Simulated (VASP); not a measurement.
# Li3Au (Fm-3m) in VASP: further runs

Li3Au is run at these levels: PBEsol+D3(BJ), LDA, PBEsol; tasks: single point, relaxation of cell and atoms.

Everything below comes from runs of VASP 6.6.1. Logs are shortened: lines on timing, memory, paths and dates and some standing lists are left out, and cuts for length are marked.

### 1 The cell of the first run

Symmetry: Fm-3m, No. 225, cubic system. The conventional cell has a = 6.046 Å, b = 6.046 Å, c = 6.046 Å, α = 90.00°, β = 90.00°, γ = 90.00°. Li (site symmetry -43m) has 10 Li at 2.62 to 3.02 Å and 4 Au at 2.62 Å within 3.5 Å. Within 3.5 Å of Li (site symmetry m-3m) lie 8 Li at 2.62 Å and 6 Au at 3.02 Å. Au (site symmetry m-3m) has 14 Li at 2.62 to 3.02 Å within 3.5 Å.

### 2 Single point, PBEsol+D3(BJ)

File INCAR:

```
  PREC = Accurate
  ENCUT = 750
  EDIFF = 1E-6
  ISMEAR = -1
  SIGMA = 0.05
  LREAL = False
  LASPH = True
  NELM = 120
  ALGO = Normal
  ISIF = 2
  LWAVE = False
  LCHARG = True
  GGA = PS
  IVDW = 12
  LELF = True
  LVHAR = True
  NBANDS = 18
  GGA_COMPAT = False
```

File KPOINTS:

```
regular mesh
0
Gamma
  6 6 6
```

File POSCAR:

```
Li3Au
1.0
    0.0000000000      3.0231085628      3.0231085628
    3.0231085628      0.0000000000      3.0231085628
    3.0231085628      3.0231085628      0.0000000000
Li Au
3 1
Direct
    0.2500000000      0.2500000000      0.2500000000
    0.7500000000      0.7500000000      0.7500000000
    0.5000000000      0.5000000000      0.5000000000
    0.0000000000      0.0000000000      0.0000000000
```

Potentials or basis: VASP PAW PBE potentials, release 64 (Li_sv, Au).

The run is started by

```console
cat potpaw_PBE.64/Li_sv/POTCAR potpaw_PBE.64/Au/POTCAR > POTCAR
mpirun -np 1 vasp_std > vasp.out
```

OUTCAR:

```text
PREC = Accurate
   ENCUT = 750
   EDIFF = 1E-6
   ISMEAR = -1
   LREAL = False
   LASPH = True
   NELM = 120
   ISIF = 2
   GGA = PS
   IVDW = 12
 IVDW          = 12

 ion  position               nearest neighbor table
   1  0.250  0.250  0.250-   4 2.62   4 2.62   4 2.62   4 2.62
   2  0.750  0.750  0.750-   4 2.62   4 2.62   4 2.62   4 2.62
   3  0.500  0.500  0.500-   4 3.02   4 3.02   4 3.02   4 3.02   4 3.02   4 3.02
   4  0.000  0.000  0.000-   2 2.62   2 2.62   2 2.62   1 2.62   1 2.62   1 2.62   2 2.62   1 2.62
                             3 3.02   3 3.02   3 3.02   3 3.02   3 3.02   3 3.02

  LATTYP: Found a face centered cubic cell.
 ALAT       =     6.0462171256

  Lattice vectors:

 A1 = (   0.0000000000,   3.0231085628,   3.0231085628)
 A2 = (   3.0231085628,   0.0000000000,   3.0231085628)
 A3 = (   3.0231085628,   3.0231085628,   0.0000000000)

Analysis of symmetry for initial positions (statically):
=====================================================================
 Subroutine PRICEL returns:
 Original cell was already a primitive cell.

 Routine SETGRP: Setting up the symmetry group for a
 face centered cubic supercell.

 Subroutine GETGRP returns: Found 48 space group operations
 (whereof 48 operations were pure point group operations)
 out of a pool of 48 trial point group operations.

The static configuration has the point symmetry O_h .

Analysis of symmetry for dynamics (positions and initial velocities):
=====================================================================
 Subroutine PRICEL returns:
 Original cell was already a primitive cell.

 Routine SETGRP: Setting up the symmetry group for a
 face centered cubic supercell.

 Subroutine GETGRP returns: Found 48 space group operations
 (whereof 48 operations were pure point group operations)
 out of a pool of 48 trial point group operations.

The dynamic configuration has the point symmetry O_h .

 Subroutine INISYM returns: Found 48 space group operations
 (whereof 48 operations are pure point group operations),
 and found     1 'primitive' translations

----------------------------------------------------------------------------------------

                                     Primitive cell

  volume of cell :      55.2575

  direct lattice vectors                    reciprocal lattice vectors
     0.000000000  3.023108563  3.023108563    -0.165392671  0.165392671  0.165392671
     3.023108563  0.000000000  3.023108563     0.165392671 -0.165392671  0.165392671
     3.023108563  3.023108563  0.000000000     0.165392671  0.165392671 -0.165392671

  length of vectors
     4.275321130  4.275321130  4.275321130     0.286468509  0.286468509  0.286468509

  position of ions in fractional coordinates (direct lattice)
     0.250000000  0.250000000  0.250000000
     0.750000000  0.750000000  0.750000000
     0.500000000  0.500000000  0.500000000
     0.000000000  0.000000000  0.000000000

  ion indices of the primitive-cell ions
   primitive index   ion index
                 1           1
                 2           2
                 3           3
                 4           4

----------------------------------------------------------------------------------------

 KPOINTS: regular mesh

Automatic generation of k-mesh.
 Grid dimensions read from file:
 generate k-points for:    6    6    6

 Generating k-lattice:

  Cartesian coordinates                     Fractional coordinates (reciprocal lattice)
    -0.027565445  0.027565445  0.027565445     0.166666667  0.000000000  0.000000000
     0.027565445 -0.027565445  0.027565445     0.000000000  0.166666667  0.000000000
     0.027565445  0.027565445 -0.027565445     0.000000000  0.000000000  0.166666667

  Length of vectors
     0.047744752  0.047744752  0.047744752

  Shift w.r.t. Gamma in fractional coordinates (k-lattice)
     0.000000000  0.000000000  0.000000000

 Subroutine IBZKPT returns following result:
 ===========================================

 Found     16 irreducible k-points:

 Following reciprocal coordinates:
            Coordinates               Weight
  0.000000  0.000000  0.000000      1.000000
  0.166667  0.000000  0.000000      8.000000
  0.333333  0.000000  0.000000      8.000000
  0.500000  0.000000  0.000000      4.000000
  0.166667  0.166667  0.000000      6.000000
  0.333333  0.166667  0.000000     24.000000
[... 8 lines left out ...]
 -0.333333  0.333333  0.166667     24.000000
 -0.333333  0.500000  0.166667     12.000000
   k-points           NKPTS =     16   k-points in BZ     NKDIM =     16   number of bands    NBANDS=     18
   number of dos      NEDOS =    301   number of ions     NIONS =      4
   total plane-waves  NPLWV =  64000
   dimension x,y,z NGX =    40 NGY =   40 NGZ =   40
   dimension x,y,z NGXF=    80 NGYF=   80 NGZF=   80
   ions per type =               3   1
   NGX,Y,Z   is equivalent  to a cutoff of  15.55, 15.55, 15.55 a.u.
   NGXF,Y,Z  is equivalent  to a cutoff of  31.11, 31.11, 31.11 a.u.
 SYSTEM =  unknown system
   PREC   = accura    normal or accurate (medium, high low for compatibility)
   ISTART =      0    job   : 0-new  1-cont  2-samecut
   ICHARG =      2    charge: 1-file 2-atom 10-const
   ISPIN  =      1    spin polarized calculation?
   LNONCOLLINEAR =      F non collinear calculations
   LSORBIT =      F    spin-orbit coupling
   LASPH  =      T    aspherical Exc in radial PAW
   ENCUT  =  750.0 eV  55.12 Ry    7.42 a.u.   9.55  9.55  9.55*2*pi/ulx,y,z
   NELM   =    120;   NELMIN=  2; NELMDL= -5     # of ELM steps
   EDIFF  = 0.1E-05   stopping-criterion for ELM
   LREAL  =      F    real-space projection
   EDIFFG = 0.1E-04   stopping-criterion for IOM
   NSW    =      0    number of steps for IOM
   IBRION =     -1    ionic relax: 0-MD 1-quasi-New 2-CG
   NFREE  =      0    steps in history (QN), initial steepest desc. (CG)
   ISIF   =      2    stress and relaxation
   ISYM   =      2    0-nonsym 1-usesym 2-fastsym
   POTIM  = 0.5000    time-step for ionic-motion
   TEBEG  =    0.0;   TEEND  =   0.0 temperature during run
   PSTRESS=    0.0 pullay stress
   NELECT =      20.0000    total number of electrons
   NUPDOWN=      -1.0000    fix difference up-down
   EMIN   =  10.00;   EMAX   =-10.00  energy-range for DOS
   EFERMI =   0.00;   METHOD = LEGACY
   ISMEAR =    -1;   SIGMA  =   0.05  broadening in eV -4-tet -1-fermi 0-gaus
   EFERMI_NEDOS =   21; number of points for ismear=-14 and -15
   IALGO  =     38    algorithm
   IMIX   =      4    mixing-type and parameters
     AMIX     =   0.40;   BMIX     =  1.00
     AMIX_MAG =   1.60;   BMIX_MAG =  1.00
  volume/ion in A,a.u.               =      13.81        93.22
  Fermi-wavevector in a.u.,A,eV,Ry     =   1.166687  2.204719 18.519692  1.361159
  Thomas-Fermi vector in A             =   2.303197
   LORBIT       =      0    0 simple, 1 ext, 2 COOP (PROOUT), +10 PAW based schemes
   GGA     = PS    functional components
   LHFCALC =     F    Hartree Fock is set to
   AEXX    =    0.0000 exact exchange contribution
   IVDW    =    12    specifies the selected vdW correction
   LEPSILON=     F    determine dielectric tensor
   LRPA    =     F    only Hartree local field effects (RPA)
 non-spin polarized calculation
  energy-cutoff  :      750.00
  volume of cell :       55.26
 maximum number of plane-waves:      2637
 NGX is ok and might be reduce to    40
   NGX = 19   NGY = 19   NGZ = 19

 number of electron      20.0000005 magnetization

 Free energy of the ion-electron system (eV)
  ---------------------------------------------------
  ext. energy  EPLUGINS =         0.00000000
  ---------------------------------------------------
  free energy    TOTEN  =       -11.22457242 eV

  energy without entropy =      -11.20146478  energy(sigma->0) =      -11.21301860

 E-fermi :   4.4590     XC(G=0):  -9.6856

 val. band max:        4.4322334429   @ k =  -0.3333   0.5000   0.1667
 cond. band min:       4.4803935626   @ k =   0.5000   0.3333   0.0000
 fundamental gap:      0.0481601197
 Fermi energy:         4.4590202425

 k-point     1 :       0.0000    0.0000    0.0000
  band No.  band energies     occupation
      1     -41.1597      2.00000
      2     -40.6033      2.00000
      3     -40.5818      2.00000
      4      -2.0090      2.00000
      5      -0.4599      2.00000
      6      -0.4599      2.00000
[... 10 lines left out ...]
     17      11.5989      0.00000
     18      11.5989      0.00000

 k-point     2 :       0.1667    0.0000    0.0000
  band No.  band energies     occupation
      1     -41.1588      2.00000
      2     -40.6023      2.00000
      3     -40.5835      2.00000
      4      -1.7539      2.00000
      5      -0.4215      2.00000
      6      -0.4028      2.00000
[... 10 lines left out ...]
     17      11.8434      0.00000
     18      12.1561      0.00000

 k-point     3 :       0.3333    0.0000    0.0000
  band No.  band energies     occupation
      1     -41.1571      2.00000
      2     -40.5990      2.00000
      3     -40.5880      2.00000
      4      -1.1987      2.00000
      5      -0.3858      2.00000
      6      -0.3858      2.00000
[... 10 lines left out ...]
     17      13.7504      0.00000
     18      13.7504      0.00000

 k-point     4 :       0.5000    0.0000    0.0000
  band No.  band energies     occupation
      1     -41.1562      2.00000
      2     -40.5946      2.00000
      3     -40.5929      2.00000
      4      -0.9857      2.00000
      5      -0.4193      2.00000
      6      -0.4193      2.00000
[... 10 lines left out ...]
     17      15.7922      0.00000
     18      15.7922      0.00000

 k-point     5 :       0.1667    0.1667    0.0000
  band No.  band energies     occupation
      1     -41.1585      2.00000
      2     -40.6021      2.00000
      3     -40.5839      2.00000
      4      -1.6649      2.00000
      5      -0.4496      2.00000
      6      -0.3503      2.00000
[... 10 lines left out ...]
     17      13.5959      0.00000
     18      13.5959      0.00000

 k-point     6 :       0.3333    0.1667    0.0000
  band No.  band energies     occupation
      1     -41.1571      2.00000
      2     -40.5999      2.00000
      3     -40.5871      2.00000
      4      -1.1689      2.00000
      5      -0.3805      2.00000
      6      -0.3299      2.00000
[... 10 lines left out ...]
     17      13.9396      0.00000
     18      15.1304      0.00000

 k-point     7 :       0.5000    0.1667    0.0000
  band No.  band energies     occupation
      1     -41.1559      2.00000
      2     -40.5959      2.00000
      3     -40.5919      2.00000
      4      -0.8049      2.00000
      5      -0.4076      2.00000
      6      -0.2987      2.00000
[... 10 lines left out ...]
     17      14.6066      0.00000
     18      15.9946      0.00000

 k-point     8 :      -0.3333    0.1667    0.0000
  band No.  band energies     occupation
      1     -41.1562      2.00000
      2     -40.5970      2.00000
      3     -40.5906      2.00000
      4      -0.8526      2.00000
      5      -0.3958      2.00000
      6      -0.2899      2.00000
[... 10 lines left out ...]
     17      13.1246      0.00000
     18      16.0108      0.00000
[... 61 lines left out ...]
     17      16.2516      0.00000
     18      16.2525      0.00000

 k-point    12 :      -0.3333    0.3333    0.0000
  band No.  band energies     occupation
      1     -41.1554      2.00000
      2     -40.5942      2.00000
      3     -40.5940      2.00000
      4      -0.6417      2.00000
      5      -0.2137      2.00000
      6      -0.1078      2.00000
[... 10 lines left out ...]
     17      14.6263      0.00000
     18      15.3246      0.00000

 k-point    13 :       0.5000    0.5000    0.0000
  band No.  band energies     occupation
      1     -41.1551      2.00000
      2     -40.5982      2.00000
      3     -40.5902      2.00000
      4      -0.9010      2.00000
      5      -0.4198      2.00000
      6       0.1332      2.00000
[... 10 lines left out ...]
     17      16.2105      0.00000
     18      16.2105      0.00000

 k-point    14 :       0.5000    0.3333    0.1667
  band No.  band energies     occupation
      1     -41.1559      2.00000
      2     -40.5977      2.00000
      3     -40.5901      2.00000
      4      -0.7202      2.00000
      5      -0.3896      2.00000
      6      -0.3339      2.00000
[... 10 lines left out ...]
     17      14.5506      0.00000
     18      16.4468      0.00000

 k-point    15 :      -0.3333    0.3333    0.1667
  band No.  band energies     occupation
      1     -41.1554      2.00000
      2     -40.5943      2.00000
      3     -40.5939      2.00000
      4      -0.4941      2.00000
      5      -0.4524      2.00000
      6      -0.1343      2.00000
[... 10 lines left out ...]
     17      14.5679      0.00000
     18      16.0472      0.00000

 k-point    16 :      -0.3333    0.5000    0.1667
  band No.  band energies     occupation
      1     -41.1551      2.00000
      2     -40.5962      2.00000
      3     -40.5922      2.00000
      4      -0.6539      2.00000
      5      -0.3186      2.00000
      6      -0.0523      2.00000
[... 10 lines left out ...]
     17      15.8847      0.00000
     18      16.6317      0.00000

------------------------ aborting loop because EDIFF is reached ----------------------------------------

 Edisp (eV)   -1.27549

 E8    (eV) :    -0.8352

  FORCE on cell =-STRESS in cart. coord.  units (eV):
  Direction    XX          YY          ZZ          XY          YZ          ZX
  --------------------------------------------------------------------------------------
  -------------------------------------------------------------------------------------
  Total      -0.06136    -0.06136    -0.06136     0.00000     0.00000     0.00000
  in kB      -1.77917    -1.77917    -1.77917     0.00000     0.00000     0.00000
  external pressure =       -1.78 kB  Pullay stress =        0.00 kB

 VOLUME and BASIS-vectors are now :
 -----------------------------------------------------------------------------
  energy-cutoff  :      750.00
  volume of cell :       55.26
      direct lattice vectors                 reciprocal lattice vectors
     0.000000000  3.023108563  3.023108563    -0.165392671  0.165392671  0.165392671
     3.023108563  0.000000000  3.023108563     0.165392671 -0.165392671  0.165392671
     3.023108563  3.023108563  0.000000000     0.165392671  0.165392671 -0.165392671

 POSITION                                       TOTAL-FORCE (eV/Angst)
 -----------------------------------------------------------------------------------
      1.51155      1.51155      1.51155         0.000000      0.000000     -0.000000
      4.53466      4.53466      4.53466         0.000000     -0.000000      0.000000
      3.02311      3.02311      3.02311        -0.000000      0.000000     -0.000000
      0.00000      0.00000      0.00000        -0.000000      0.000000     -0.000000
 -----------------------------------------------------------------------------------
    total drift:                               -0.000000      0.000000      0.000000

  FREE ENERGIE OF THE ION-ELECTRON SYSTEM (eV)
  ---------------------------------------------------
  free  energy   TOTEN  =       -12.5000578544 eV

  energy  without entropy=      -12.4769502177  energy(sigma->0) =      -12.48850404
```

Run time: 19 s. Hardware: 1 thread of Intel Xeon Platinum 8488C (Sapphire Rapids), shared host; peak memory 0.25 GiB.

What came out:

- Free energy: -12.5001 eV
- Pressure: -0.2 GPa
- Band gap on the k mesh: zero (bands 10 and 11 overlap by 4.83 eV)
- Dispersion energy per atom: -0.319 eV

Caveat: the PAW data sets were made with another functional, which shifts forces and pressure a little; spin-orbit coupling is left out, which moves the levels of the heavy elements.

### 3 Single point, LDA

This run uses another cell than the first one, of 14.19 Å³/atom.

File INCAR:

```
PREC = Accurate
ENCUT = 750
EDIFF = 1E-6
ISMEAR = -1
SIGMA = 0.05
LREAL = False
LASPH = True
NELM = 120
ALGO = Normal
ISIF = 2
LWAVE = False
LCHARG = False
GGA = CA
NBANDS = 18
GGA_COMPAT = False
```

File KPOINTS:

```
Automatic mesh
0
Gamma
  6 6 6
```

File POSCAR:

```
Li3Au
1.0
    0.0000000000      3.0500652256      3.0500652256
    3.0500652256      0.0000000000      3.0500652256
    3.0500652256      3.0500652256      0.0000000000
Li Au
3 1
Direct
    0.2500000000      0.2500000000      0.2500000000
    0.7500000000      0.7500000000      0.7500000000
    0.5000000000      0.5000000000      0.5000000000
    0.0000000000      0.0000000000      0.0000000000
```

Potentials or basis: VASP PAW LDA potentials, release 64 (Li_sv, Au).

The run is started by

```console
cat potpaw_LDA.64/Li_sv/POTCAR potpaw_LDA.64/Au/POTCAR > POTCAR
mpirun -np 1 vasp_std > vasp.out
```

Wall time 15 s (1 thread of Intel Xeon Platinum 8488C (Sapphire Rapids), shared host); peak memory 0.2 GiB.

The run converged. Its results:

```
Free energy            : -12.1743 eV
Pressure               : -0.1 GPa
Band gap on the k mesh : zero (bands 10 and 11 overlap by 4.73 eV)
```

Levels at points of the mesh, in eV from the Fermi level:
```csv
k point,band 7,band 8,band 9,band 10,band 11,band 12,band 13,band 14
"(0.00, 0.00, 0.00)",-4.85,-4.41,-4.41,4.07,4.07,4.07,6.13,6.13
"(0.50, 0.00, 0.00)",-4.29,-4.29,-3.83,-2.25,3.01,3.01,4.69,4.69
"(0.50, 0.50, 0.00)",-4.29,-4.24,-3.32,-1.49,-0.15,-0.15,4.28,6.86
```

Caveat: spin-orbit coupling is left out, which moves the levels of the heavy elements.

### 4 Single point, PBEsol

This run uses another cell than the first one, of 15.04 Å³/atom.

File INCAR:

```
PREC = Accurate
ENCUT = 750
EDIFF = 1E-6
ISMEAR = -1
SIGMA = 0.05
LREAL = F
LASPH = T
NELM = 120
ALGO = Normal
ISIF = 2
LWAVE = F
LCHARG = F
GGA = PS
NBANDS = 18
GGA_COMPAT = F
```

KPOINTS is that of step 3.

File POSCAR:

```
Li3Au
1.0
    0.0000000000      3.1098609336      3.1098609336
    3.1098609336      0.0000000000      3.1098609336
    3.1098609336      3.1098609336      0.0000000000
Li Au
3 1
Direct
    0.2500000000      0.2500000000      0.2500000000
    0.7500000000      0.7500000000      0.7500000000
    0.5000000000      0.5000000000      0.5000000000
    0.0000000000      0.0000000000      0.0000000000
```

Potentials or basis: VASP PAW PBE potentials, release 64 (Li_sv, Au).

The run is started by

```console
cat potpaw_PBE.64/Li_sv/POTCAR potpaw_PBE.64/Au/POTCAR > POTCAR
mpirun -np 1 vasp_std > vasp.out
```

Run time: 17 s. Hardware: 1 thread of Intel Xeon Platinum 8488C (Sapphire Rapids), shared host; peak memory 0.24 GiB.

Results (log left out):

* Free energy: -11.2772 eV
* Pressure: -0.2 GPa
* Band gap on the k mesh: zero (bands 10 and 11 overlap by 4.63 eV)

Levels at points of the mesh, in eV from the Fermi level:
```csv
k point,band 8,band 9,band 10,band 11,band 12,band 13
"(0.00, 0.00, 0.00)",-4.26,-4.26,3.98,3.98,3.98,5.90
"(0.50, 0.00, 0.00)",-4.15,-3.73,-2.22,2.96,2.96,4.53
"(0.50, 0.50, 0.00)",-4.10,-3.26,-1.48,-0.06,-0.06,3.94
```

Caveat: the PAW data sets were made with another functional, which shifts forces and pressure a little; spin-orbit coupling is left out, which moves the levels of the heavy elements.

(Continued in part 2 of 2.)

The gap in the log of VASP goes by the Fermi energy; the results here count the filled bands.